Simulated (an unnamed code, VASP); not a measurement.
# Cross-check of SiNi between VASP and the unnamed code, part 2 of 2

Aim: how closely do two programs agree when they are given the same cell, functional and k mesh?

VASP 6.6.1 and the unnamed code.

So far: The starting structure; VASP: relaxation of cell and atoms, PBE.

### Step 3. The unnamed code: relaxation of cell and atoms, PBE

Level of this step: the unnamed code beside VASP: Kohn-Sham DFT, plane waves, PBE (unnamed code).

The unnamed code runs on its default PAW (the set named soft_2) files.

The same cell, functional, mesh and smearing now go to the unnamed code, which takes its cutoff from its data sets.

input.yaml reads:

```yaml
crystal:
  lattice:
    - [3.02662, 0.0, 0.0]
    - [0.0, 3.2735, 0.0]
    - [0.0, 0.0, 4.69776]
  atoms:
    - { symbol: Si, position: [0.5, 0.5, 0.8423] }
    - { symbol: Si, position: [0.0, 0.0, 0.1577] }
    - { symbol: Ni, position: [0.5, 0.5, 0.34422], spin: 1.0 }
    - { symbol: Ni, position: [0.0, 0.0, 0.65578], spin: 1.0 }
hamiltonian:
  xc: pbe
  pseudopotentials: { kind: paw }
magnetization:
  spin_polarized: true
kpoints:
  mp_grid: { grid: [9, 8, 6] }
scf:
  occupations: { method: fermi_dirac, width: 0.05 }
relax:
  f_tol: 0.01
  max_steps: 60
  cell: { stress_tol: 0.05 }
output:
  forces: true
  stress: true
```

Run with:

```
$ dft run input.yaml --threads 4 --pin off --max-ram 9216MiB --backend cpu --events-out ev --progress --plain --runs-dir out
```

Numbers of over 12 decimals in the logs are rounded to 6 here.

Log:

```text
Engine: dft, aarch64-unknown-linux-gnu
Pseudopotentials: kind: paw
Pseudopotential: Si, paw, valence charge 4, recommended cutoff 420 eV (normal), Si.paw
Pseudopotential: Ni, paw, valence charge 18, recommended cutoff 420 eV (normal), Ni.paw
Functional definition: PBE
  parameter kappa = 0.804
  parameter beta = 0.066725
  exchange = pbe_x(kappa = kappa, mu = beta*pi^2/3)
  correlation = pbe_c(beta = beta)
Crystal: 4 atoms, lattice volume = 46.544 Å³
Basis set: ecut = 420 eV, 915 PW (Γ), exchange–correlation on 48×48×64 points (8 copies of the dense FFT grid, shifted against one another)
Bands: 28, of which v1, the nominal top of the filled ones, is band 22 counted from 1 (21 counted from 0)
Symmetry: 8 space group operations
Space group: Pmmn (ITA 59), of the structure as read, at distance tolerance 3.6e-5 Å
Magnetic group: BNS 59.405 (UNI 503), of the structure as read, at distance tolerance 3.6e-5 Å
k-points: 100 of 432
Non-local potential: Si, projectors of the file, l = 0: 2, l = 1: 2, l = 2: 2
Non-local potential: Ni, projectors of the file, l = 0: 3, l = 1: 2, l = 2: 3, l = 3: 1
PAW form: soft (Blöchl's): semilocal exchange-correlation on the pseudo side does not see the compensation charge
PAW one-centre angular grid: Si, 110 points (default); XC on 64 Gauss nodes
PAW one-centre angular grid: Ni, 590 points (default); XC on 64 Gauss nodes
Initial density: superposition of atomic densities (chi_scale 0.1, normalization cell)
Starting moments: Σ|m| = 2 μB on 2 of 4 sites
Initial wavefunctions: pseudopotential atomic-orbital guess
Functional: x = pbe(κ = 0.804, μ = 0.219515), c = pbe(β = 0.066725)
iter 1 solved again at ethr=2.82e-3 eV; its pass at ethr=3.10e-3 eV (dr2=1.24e0 eV) is discarded
SCF iter   1: F=—  HF=-12949.360941 eV  |F-HF|=—  |Δ(HF+E_count)|=         —  Δρ=7.42e-2 (↑7.42e-2 ↓3.15e-2)  dr2=1.26e0  dr2_m=9.02e-1  M=0.608 μB ∫|m|=1.201 μB  β_m=0.30  ethr=2.82e-3  ⟨swp⟩=1.0  Hψ=28988  notcnv=0
Mixer restart at iter 1: flushing history
preconditioner: auto → Kerker (q_TF=auto, 2.703 Å⁻¹)  [metal: Δε(μ)=0.013 eV  Ē_g=7.682 eV  σ=0.050 eV  W_gap=0.06  n_scr=16 (ndim 8)  ℏωp=28.8 eV  f_vac=0.000  D(μ)=2.06/eV (n_scr^D=20)]
spin=Collinear: Kerker preconditioning applied to the charge; magnetization (m = ρ↑ − ρ↓) channel mixes plain (no charge-response kernel on spin).
SCF iter   2: F=—  HF=-12949.406519 eV  |F-HF|=—  |Δ(HF+E_count)|=   4.56e-2  Δρ=6.32e-2 (↑3.20e-2 ↓6.32e-2)  dr2=7.25e-1  dr2_m=8.51e-1  M=0.400 μB ∫|m|=0.955 μB  β_m=0.45  ethr=2.82e-3  ⟨swp⟩=2.0  Hψ=8679  notcnv=0
SCF iter   3: F=—  HF=-12951.248418 eV  |F-HF|=—  |Δ(HF+E_count)|=    1.84e0  Δρ=4.96e-2 (↑2.54e-2 ↓4.96e-2)  dr2=5.63e-1  dr2_m=5.44e-1  M=0.299 μB ∫|m|=0.733 μB  β_m=0.17  ethr=1.65e-3  ⟨swp⟩=2.6  Hψ=10024  notcnv=0  defer=195
SCF iter   4: F=—  HF=-12952.091316 eV  |F-HF|=—  |Δ(HF+E_count)|=   8.43e-1  Δρ=3.26e-2 (↑2.52e-2 ↓3.26e-2)  dr2=2.30e-1  dr2_m=3.23e-1  M=0.272 μB ∫|m|=0.586 μB  β_m=0.48  ethr=1.28e-3  ⟨swp⟩=2.3  Hψ=8043  notcnv=0  defer=195
SCF iter   5: F=—  HF=-12952.894627 eV  |F-HF|=—  |Δ(HF+E_count)|=         —  Δρ=1.88e-2 (↑1.88e-2 ↓4.47e-3)  dr2=6.10e-2  dr2_m=5.14e-2  M=0.019 μB ∫|m|=0.064 μB  β_m=0.57  ethr=5.22e-4  ⟨swp⟩=3.0  Hψ=11886  notcnv=0  defer=184
Mixer restart at iter 5: flushing history
SCF iter   6: F=—  HF=-12952.889143 eV  |F-HF|=—  |Δ(HF+E_count)|=   5.48e-3  Δρ=9.40e-3 (↑2.47e-3 ↓9.40e-3)  dr2=2.31e-2  dr2_m=1.37e-2  M=0.011 μB ∫|m|=0.038 μB  β_m=0.63  ethr=1.39e-4  ⟨swp⟩=2.7  Hψ=10792  notcnv=0  defer=185
SCF iter   7: F=—  HF=-12952.893734 eV  |F-HF|=—  |Δ(HF+E_count)|=   4.59e-3  Δρ=1.05e-2 (↑1.05e-2 ↓4.96e-3)  dr2=6.13e-2  dr2_m=3.45e-3  M=0.005 μB ∫|m|=0.022 μB  β_m=0.54  ethr=5.24e-5  ⟨swp⟩=2.4  Hψ=11448  notcnv=0  defer=180
SCF iter   8: F=—  HF=-12952.880275 eV  |F-HF|=—  |Δ(HF+E_count)|=   1.35e-2  Δρ=5.16e-4 (↑3.77e-4 ↓5.16e-4)  dr2=2.73e-4  dr2_m=1.22e-5  M=0.000 μB ∫|m|=0.005 μB  β_m=0.77  ethr=5.24e-5  ⟨swp⟩=2.5  Hψ=11299  notcnv=0  defer=172
SCF iter   9: F=—  HF=-12952.880370 eV  |F-HF|=—  |Δ(HF+E_count)|=   9.48e-5  Δρ=5.47e-4 (↑4.44e-4 ↓5.47e-4)  dr2=3.45e-4  dr2_m=1.40e-6  M=0.000 μB ∫|m|=0.001 μB  β_m=0.88  ethr=6.20e-7  ⟨swp⟩=2.0  Hψ=8019  notcnv=0  defer=172
SCF iter  10: F=—  HF=-12952.880306 eV  |F-HF|=—  |Δ(HF+E_count)|=   6.34e-5  Δρ=3.64e-5 (↑3.64e-5 ↓2.05e-5)  dr2=1.84e-6  dr2_m=5.94e-8  M=0.000 μB ∫|m|=0.000 μB  β_m=0.94  ethr=6.20e-7  ⟨swp⟩=2.1  Hψ=7389  notcnv=0  defer=172
SCF iter  11: F=—  HF=-12952.880322 eV  |F-HF|=—  |Δ(HF+E_count)|=   1.52e-5  Δρ=4.93e-5 (↑4.73e-5 ↓4.93e-5)  dr2=2.95e-6  dr2_m=9.30e-10  M=0.000 μB ∫|m|=0.000 μB  β_m=0.94  ethr=4.19e-9  ⟨swp⟩=2.2  Hψ=8274  notcnv=0  defer=172
SCF iter  12: F=—  HF=-12952.880322 eV  |F-HF|=—  |Δ(HF+E_count)|=   1.24e-7  Δρ=6.47e-6 (↑4.23e-6 ↓6.47e-6)  dr2=4.76e-8  dr2_m=8.07e-10  M=-0.000 μB ∫|m|=0.000 μB  β_m=0.97  ethr=4.19e-9  ⟨swp⟩=2.0  Hψ=7682  notcnv=0  defer=172
SCF iter  13: F=—  HF=-12952.880322 eV  |F-HF|=—  |Δ(HF+E_count)|=   7.75e-9  Δρ=1.38e-6 (↑1.38e-6 ↓1.10e-6)  dr2=2.14e-9  dr2_m=1.11e-11  M=-0.000 μB ∫|m|=0.000 μB  β_m=0.98  ethr=1.08e-10  ⟨swp⟩=2.0  Hψ=8239  notcnv=0  defer=172
SCF iter  14: F=-12952.880322 eV  HF=-12952.880322 eV  |F-HF|=3.94e-9  |Δ(HF+E_count)|=   1.28e-9  Δρ=1.72e-6 (↑1.72e-6 ↓1.70e-6)  dr2=4.42e-9  dr2_m=1.20e-13  M=-0.000 μB ∫|m|=0.000 μB  ethr=4.86e-12  ⟨swp⟩=1.8  Hψ=14165  notcnv=0
WARN: the starting moments were not kept: the SCF closed with an absolute magnetisation of 6.4e-7 μB, where they sum to 2 μB in size (2 sites). That is at most 0.1 of that sum. Measured as dr2_m measures the in/out step, that magnetisation stands 1.1e-13 eV from none, at or under the dr2_threshold of 1.0e-7 eV: it is no larger than a step whose dr2_m would equal this threshold. The system may hold no moment; this SCF [...]
SCF 1 converged in 14 iterations: F = -12952.880322 eV  dr2 = 4.42e-9
  greatest PAW one-centre occupation: 1.001 electrons in one spin orbital (limit 2), on the Ni atom at site 3 (counted from 0), in its partial waves of l = 1
relax step   1: F+E_penalty+E_count = -12952.88032162 eV  Δ(F+E_penalty+E_count) = +0.000e0 eV  max|allowed force component| = 1.192e-1 eV/Å  Δτ_max = 0.0000 Å  P = +1.175 GPa  Ω = 46.544 Å³  (14 SCF iters, dr2 threshold 1.00e-7 eV, accepted)
[...]
relax step   2: F+E_penalty+E_count = -12952.88376211 eV  Δ(F+E_penalty+E_count) = -3.440e-3 eV  max|allowed force component| = 7.073e-2 eV/Å  Δτ_max = 0.0038 Å  P = +0.489 GPa  Ω = 46.721 Å³  energy of the carried Pulay correction = -5.295e-5 eV  (8 SCF iters, dr2 threshold 4.00e-7 eV, accepted)
[...]
relax step   3: F+E_penalty+E_count = -12952.88508781 eV  Δ(F+E_penalty+E_count) = -1.326e-3 eV  max|allowed force component| = 2.829e-2 eV/Å  Δτ_max = 0.0054 Å  P = -0.144 GPa  Ω = 46.838 Å³  energy of the carried Pulay correction = -8.786e-5 eV  (8 SCF iters, dr2 threshold 4.00e-7 eV, accepted)
[...]
relax step   4: F+E_penalty+E_count = -12952.88552646 eV  Δ(F+E_penalty+E_count) = -4.387e-4 eV  max|allowed force component| = 3.685e-3 eV/Å  Δτ_max = 0.0012 Å  P = +0.002 GPa  Ω = 46.823 Å³  energy of the carried Pulay correction = -8.360e-5 eV  (7 SCF iters, dr2 threshold 4.00e-7 eV, accepted)
[...]
relax step   5: F+E_penalty+E_count = -12952.88553328 eV  Δ(F+E_penalty+E_count) = -6.819e-6 eV  max|allowed force component| = 3.224e-3 eV/Å  Δτ_max = 0.0004 Å  P = -0.027 GPa  Ω = 46.824 Å³  energy of the carried Pulay correction = -8.394e-5 eV  (7 SCF iters, dr2 threshold 1.77e-8 eV, accepted)
[...]
relax step   6: F+E_penalty+E_count = -12952.88553804 eV  Δ(F+E_penalty+E_count) = -4.757e-6 eV  max|allowed force component| = 3.402e-4 eV/Å  Δτ_max = 0.0002 Å  P = -0.003 GPa  Ω = 46.822 Å³  energy of the carried Pulay correction = -8.333e-5 eV  (7 SCF iters, dr2 threshold 1.93e-8 eV, accepted)
[...]
relax step   7: F+E_penalty+E_count = -12952.88563138 eV  Δ(F+E_penalty+E_count) = -9.334e-5 eV  max|allowed force component| = 4.022e-4 eV/Å  Δτ_max = 0.0000 Å  P = -0.001 GPa  Ω = 46.822 Å³  stress off target by 4.53e-3 GPa  SCF on the basis re-selected at this cell (its energy is not comparable with the rows above)  (9 SCF iters)
basis re-selected at this cell: Δ(F+E_penalty+E_count) = -9.334e-5 eV, ΔP = +0.002 GPa vs the last step (what re-selecting the basis moved, of the pressure what is left beyond the Pulay correction that the steps carried, after the strain that the cell walked since its last selection, with what the two solves' SCF thresholds leave and, on support functions, any second-order correction that the steps lacked; it is no m [...]
SCF converged after 9 iterations
Magnetization: 0.0000 μB (22.0000 up, 22.0000 down)
Absolute magnetization: 0.0000 μB (∫|ρ↑−ρ↓|, with the PAW one-centre terms)
Spin contamination: 0.0000 ħ² per cell (⟨S²⟩ above its minimum at these occupations)
Per-site moments (μB) at R_I (Å): [(-8.688461013022823e-12, 0.969839), (-8.688383912995988e-12, 0.969839), (1.7843723181212028e-10, 0.969839), (1.78437230088267e-10, 0.969839)]
Free energy (F): -12952.885631 eV
Harris-Foulkes:  -12952.885631 eV  (|F-HF|=0.00e0)
Internal energy: -12952.877307 eV  (E = F + TS)
E sigma→0 (E₀):  -12952.881469 eV
Entropy (-TS):   -0.008324 eV (-2.081 meV/atom)
Fermi energy:    15.634937 eV
--- Per-component energies (eV) ---
  E_band       = -616.085869
  E_kinetic    = 656.403556
  E_local      = -8951.299330  (includes V_loc(G=0)·N_el)
  E_nonlocal   = 1321.613646
  E_hartree    = 3868.072849
  E_xc         = -284.589379
  E_vxc        = -318.510835  (∫ρ·V_xc dr)
  E_paw        = -4287.303201  (= ΣΔE_a)
  E_vpaw       = -1060.439656  (= ΣTr[D̂ρ^β])
  E_aug_tail   = 0.001214  (compensation charges beyond the density's cutoff)
  E_ewald      = -5275.776662
  E_smearing   = -0.008324  (= −TS)
  E_closure    = -0.000000  (closes the sum)
  Σ components = -12952.885631   (vs F -12952.885631, Δ=0.00e0)
--- Forces (eV/Å), atoms counted from 1 ---
  atom   1  Si    -0.00000000    -0.00000000     0.00026856
  atom   2  Si     0.00000000     0.00000000    -0.00026856
  atom   3  Ni    -0.00000000     0.00000000    -0.00040218
  atom   4  Ni     0.00000000     0.00000000     0.00040218
  max |Σ_I F_I| component: 1.63e-19 eV/Å
--- Stress (GPa, compression-positive) ---
       -0.004529       0.000000       0.000000
        0.000000       0.003823       0.000000
        0.000000       0.000000      -0.003192
  P = ⅓ Tr σ = -0.0013 GPa (-0.013 kbar)
--- Relaxed structure (6 steps of the walk, 6 accepted, 1 SCFs on fresh bases) ---
  F+E_penalty+E_count = -12952.88563138 eV   max|allowed force component| = 4.022e-4 eV/Å   (the final SCF, on the basis selected at the relaxed cell)
  cell:  # Å, volume = 46.8224 Å³
    - [2.997637, 0, 0]
    - [0, 3.319027, 0]
    - [0, 0, 4.706129]
  atoms:
    - { symbol: Si, position: [0.500000, 0.500000, 0.842620] }
    - { symbol: Si, position: [0, 0, 0.157380] }
    - { symbol: Ni, position: [0.500000, 0.500000, 0.342207] }
    - { symbol: Ni, position: [0, 0, 0.657793] }
```

Run time: 51 s. Hardware: 4 threads of Arm Neoverse N1, shared host; peak memory 0.51 GiB; 3.2 min of CPU time.

### Step 4. Differences

Known differences besides the PAW data sets themselves: both relaxations stop at a tolerance, which leaves soft axes loose, and VASP keeps its plane-wave basis; the data sets hold 44 valence electrons in the unnamed code (default PAW (the set named soft_2) files) and 28 in VASP; the cutoff is 420 eV in the unnamed code and 520 eV in VASP; the unnamed code adds a Pulay correction to the stress that steers its cell, VASP none. Total energies have different zeros and are not compared.

Both answers:

| quantity | unnamed code | VASP | difference |
| --- | --- | --- | --- |
| volume (Å³) | 46.82 | 46.85 | -0.06 % |
| edge a after relaxation, in the typed setting (Å) | 2.998 | 2.995 | +0.09 % |
| edge b after relaxation, in the typed setting (Å) | 3.319 | 3.320 | -0.03 % |
| edge c after relaxation, in the typed setting (Å) | 4.706 | 4.712 | -0.12 % |

The walks stopped with 0.00 GPa left in the unnamed code and -0.07 GPa in VASP; each walk ends within a tolerance, so the volume difference is uncertain by about these residues over the bulk modulus, most in soft cells.

### Step 5. Summary of results

```yaml
difference_in_edge_c_after_relaxation_in_the_typed_setting_relaxation_of_cell_and_atoms_pbe: -0.12 %
```

The difference in edge c after relaxation, in the typed setting is -0.12 % (relaxation of cell and atoms, PBE), within the 1.2 % picked in this series as the mark of a large difference, as far as the stopping tolerances let one tell. Differences of this kind measure data sets and numerical settings, not the functional's error against experiment.

[Lines on the potential files, build, host, timing and source positions are cut from VASP's logs without a mark.]

[Logs are printed without paths, hosts, clocks, repeated set-up lines and the standing remarks that a program may print on its own settings, such as how far it seeks lower states.]

[Hosts, paths, dates, database ids (printed as entryN), source tags and the programs' standing remarks are cut or masked in the printed files.]
